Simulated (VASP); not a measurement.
**YNi2B2C: zone-centre modes, functional by functional**

Aim: the vibrations of YNi2B2C at the zone centre, at several levels of theory. The starting structure is a computed structure from the Materials Project.

Main program and level: VASP 6.6.1; Kohn-Sham DFT with plane waves and PAW; LDA+U (Ni d 6.2 eV), PBEsol+U (Ni d 6.2 eV), PBE+U (Ni d 6.2 eV), PBEsol + D3(BJ)+U (Ni d 6.2 eV) and r2SCAN+U (Ni d 6.2 eV).

## (1) The structure

It takes space group I4/mmm (No. 139, tetragonal). Conventional cell: a = 3.549 Å, b = 3.549 Å, c = 10.373 Å, α = 90.00°, β = 90.00°, γ = 90.00°. Nearest to Y lie 4 C at 2.51 Å and 8 B at 2.92 Å. Nearest to Ni lie 4 B at 2.09 Å. C has 2 B at 1.49 Å and 4 Y at 2.51 Å nearest. B has 1 C at 1.49 Å and 4 Ni at 2.09 Å and 4 Y at 2.92 Å nearest. Farther neighbours are not listed.

Coordinates:

```xyz
6
Lattice="-3.5488 0.0000 0.0000 0.0000 3.5488 0.0000 1.7744 -1.7744 -5.1863" Properties=species:S:1:pos:R:3 pbc="T T T"
Y    -1.7744    1.7744    0.0000
Ni    0.0000    1.7744   -2.5931
Ni   -1.7744    0.0000   -2.5931
C     0.0000    0.0000    0.0000
B     0.0000    0.0000   -1.4926
B    -1.7744    1.7744   -3.6936
```

## (2) Modes with LDA+U (Ni d 6.2 eV)

LDA, the lowest rung, knows the local density alone. The U is chosen by hand, not computed for this crystal, and pushes the named shell towards whole occupations. The cell comes from a relaxation at this level, not shown (58.90 Å³).

INCAR reads:

```
SYSTEM = YNi2B2C
PREC = Accurate
ENCUT = 520
EDIFF = 1E-08
NELM = 100
ISMEAR = 0
SIGMA = 0.05
LREAL = .FALSE.
ALGO = Normal
GGA = CA
NBANDS = 31
ISPIN = 2
MAGMOM = 0 1 1 0 0 0
LDAU = .TRUE.
LDAUTYPE = 2
LDAUL = -1 2 -1 -1
LDAUU = 0 6.2 0 0
LDAUJ = 0 0 0 0
LDAUPRINT = 1
LASPH = .TRUE.
LMAXMIX = 4
LORBIT = 11
LWAVE = .FALSE.
LCHARG = .FALSE.
KPAR = 8
IBRION = 6
NFREE = 2
POTIM = 0.015
NSW = 1
ISIF = 2
```

POSCAR reads:

```
YNi2B2C
1.0
   -3.5209732691      0.0000000000      0.0000000000
    0.0000000000      3.5209732691      0.0000000000
    1.7604866346     -1.7604866346     -4.7507306791
Y Ni C B
1 2 1 2
Direct
    0.5000000000      0.5000000000      0.0000000000
    0.2500000000      0.7500000000      0.5000000000
    0.7500000000      0.2500000000      0.5000000000
    0.0000000000      0.0000000000      0.0000000000
    0.1564057319      0.1564057319      0.3128114639
    0.8435942681      0.8435942681      0.6871885361
```

KPOINTS reads:

```
Automatic mesh
0
Gamma
8 8 8
0 0 0
```

Potentials, in the order of the species: Y_sv, Ni, C and B (LDA family, release 64).

Launch:

```console
$ mpirun -np 8 vasp_std
```

The program printed:

```text
[banner, memory and clock lines left out]
running    8 mpi-ranks, on    1 nodes
 distrk:  each k-point on    1 cores,    8 groups
 distr:  one band on    1 cores,    1 groups

 POSCAR found type information on POSCAR Y NiC B
 POSCAR found :  4 types and       6 ions
|                                                                             |
|           W    W    AA    RRRRR   N    N  II  N    N   GGGG   !!!           |
|           W    W   A  A   R    R  NN   N  II  NN   N  G    G  !!!           |
|           W    W  A    A  R    R  N N  N  II  N N  N  G       !!!           |
|           W WW W  AAAAAA  RRRRR   N  N N  II  N  N N  G  GGG   !            |
|           WW  WW  A    A  R   R   N   NN  II  N   NN  G    G                |
|           W    W  A    A  R    R  N    N  II  N    N   GGGG   !!!           |
|                                                                             |
|     For optimal performance we recommend to set                             |
|       NCORE = 2 up to number-of-cores-per-socket                            |
|     NCORE specifies how many cores store one orbital (NPAR=cpu/NCORE).      |
|     This setting can greatly improve the performance of VASP for DFT.       |
|     The default, NCORE=1 might be grossly inefficient on modern             |
|     multi-core architectures or massively parallel machines. Do your        |
|     Unfortunately you need to use the default for GW and RPA                |
|     calculations (for HF NCORE is supported but not extensively tested      |
|     yet).                                                                   |
|                                                                             |

 LDA part: xc-table for (Slater(with rela. corr.)+CA(PZ))
 , standard interpolation
 POSCAR, INCAR and KPOINTS ok, starting setup
 FFT: planning ... GRIDC
 FFT: planning ... GRID_SOFT
 FFT: planning ... GRID
 WAVECAR not read
 entering main loop
       N       E                     dE             d eps       ncg     rms          rms(c)
DAV:   1     0.282182429958E+03    0.28218E+03   -0.18960E+04  7324   0.158E+03
DAV:   2    -0.183746332475E+02   -0.30056E+03   -0.28457E+03  7484   0.362E+02
DAV:   3    -0.473801016635E+02   -0.29005E+02   -0.28215E+02  9582   0.117E+02
DAV:   4    -0.486573733695E+02   -0.12773E+01   -0.12685E+01 10273   0.207E+01
DAV:   5    -0.486864878421E+02   -0.29114E-01   -0.29098E-01  9605   0.284E+00    0.400E+01
DAV:   6    -0.496794085723E+02   -0.99292E+00   -0.75197E+01  9996   0.131E+02    0.312E+01
DAV:   7    -0.414339854064E+02    0.82454E+01   -0.37546E+01  9505   0.984E+01    0.219E+01
DAV:   8    -0.417536724622E+02   -0.31969E+00   -0.34599E+00  9216   0.111E+01    0.155E+01
DAV:   9    -0.416929684369E+02    0.60704E-01   -0.17994E+00  9386   0.190E+01    0.467E+00
DAV:  10    -0.416410573322E+02    0.51911E-01   -0.25586E-01  9377   0.802E+00    0.152E+00
DAV:  11    -0.416358613110E+02    0.51960E-02   -0.39985E-02 10834   0.245E+00    0.511E-01
DAV:  12    -0.416365984812E+02   -0.73717E-03   -0.62129E-03  8769   0.691E-01    0.340E-01
DAV:  13    -0.416362598853E+02    0.33860E-03   -0.20191E-03  9679   0.690E-01    0.700E-02
DAV:  14    -0.416362704434E+02   -0.10558E-04   -0.23475E-04  9481   0.154E-01    0.420E-02
DAV:  15    -0.416362755607E+02   -0.51172E-05   -0.20652E-05  9290   0.359E-02    0.202E-02
DAV:  16    -0.416362787286E+02   -0.31680E-05   -0.51870E-06 10528   0.214E-02    0.828E-03
DAV:  17    -0.416362802043E+02   -0.14757E-05   -0.35630E-06 10961   0.173E-02    0.431E-03
DAV:  18    -0.416362802297E+02   -0.25349E-07   -0.56279E-07  9204   0.696E-03    0.172E-03
DAV:  19    -0.416362802777E+02   -0.48048E-07   -0.16789E-07 11205   0.502E-03    0.928E-04
DAV:  20    -0.416362802786E+02   -0.83492E-09   -0.39510E-08  7214   0.167E-03
   1 F= -.41636280E+02 E0= -.41635196E+02  d E =-.216947E-02  mag=     0.0000
[... from here on, the cycles between the ionic steps are left out ...]
   2 F= -.41635242E+02 E0= -.41634156E+02  d E =-.217185E-02  mag=     0.0000
   3 F= -.41635242E+02 E0= -.41634156E+02  d E =-.217186E-02  mag=    -0.0000
   4 F= -.41635488E+02 E0= -.41634401E+02  d E =-.217278E-02  mag=    -0.0000
   5 F= -.41635488E+02 E0= -.41634401E+02  d E =-.217278E-02  mag=    -0.0000
   6 F= -.41634832E+02 E0= -.41633738E+02  d E =-.218776E-02  mag=     0.0000
   7 F= -.41634831E+02 E0= -.41633737E+02  d E =-.218777E-02  mag=     0.0000
   8 F= -.41635156E+02 E0= -.41634063E+02  d E =-.218517E-02  mag=     0.0000
   9 F= -.41635156E+02 E0= -.41634063E+02  d E =-.218518E-02  mag=     0.0000
  10 F= -.41635410E+02 E0= -.41634323E+02  d E =-.217271E-02  mag=     0.0000
  11 F= -.41635410E+02 E0= -.41634323E+02  d E =-.217272E-02  mag=     0.0000
  12 F= -.41630701E+02 E0= -.41629615E+02  d E =-.217184E-02  mag=     0.0000
  13 F= -.41630701E+02 E0= -.41629615E+02  d E =-.217184E-02  mag=     0.0000
  14 F= -.41635156E+02 E0= -.41634069E+02  d E =-.217276E-02  mag=    -0.0000
  15 F= -.41635156E+02 E0= -.41634069E+02  d E =-.217275E-02  mag=    -0.0000
  16 F= -.41632911E+02 E0= -.41631908E+02  d E =-.200726E-02  mag=    -0.0000
 Finite differences progress:
  Degree of freedom:   8/  8
  Displacement:        1/  2
  Total:              15/ 16
 bond charge predicted
       N       E                     dE             d eps       ncg     rms          rms(c)
DAV:   1    -0.416348701690E+02   -0.19589E-02   -0.80716E-01  7358   0.434E+00    0.446E-01
DAV:   2    -0.416340801698E+02    0.79000E-03   -0.26353E-02  9368   0.150E+00    0.317E-01
DAV:   3    -0.416337018972E+02    0.37827E-03   -0.73860E-03  9010   0.124E+00    0.222E-01
DAV:   4    -0.416331189244E+02    0.58297E-03   -0.22484E-03  9712   0.704E-01    0.856E-02
DAV:   5    -0.416331167128E+02    0.22116E-05   -0.31696E-04  8508   0.105E-01    0.303E-02
DAV:   6    -0.416331179042E+02   -0.11914E-05   -0.17758E-05  9144   0.304E-02    0.114E-02
DAV:   7    -0.416331179020E+02    0.22128E-08   -0.27433E-06 10194   0.176E-02    0.423E-03
DAV:   8    -0.416331179629E+02   -0.60901E-07   -0.51876E-07  9788   0.557E-03    0.102E-03
DAV:   9    -0.416331179660E+02   -0.31127E-08   -0.79451E-08  8622   0.250E-03
  17 F= -.41633118E+02 E0= -.41631993E+02  d E =-.224917E-02  mag=    -0.0000
 Finite differences progress:
  Degree of freedom:   8/  8
  Displacement:        2/  2
  Total:              16/ 16
```

The job ended after 6.2 min (8 MPI ranks of Intel Xeon 6975P-C (Granite Rapids), shared host; peak memory 6.8 GiB).

Lines that name or quote the potential files are left out of all logs, and their timing lines are given in words.

(Continued in part 2 of 4.)

[Lines on the potential files, build, host, timing and source positions are cut from VASP's logs without a mark.]

[Logs are printed without paths, hosts, clocks, repeated set-up lines and the standing remarks that a program may print on its own settings, such as how far it seeks lower states.]

[Hosts, paths, dates, database ids (printed as entryN), source tags and the programs' standing remarks are cut or masked in the printed files.]
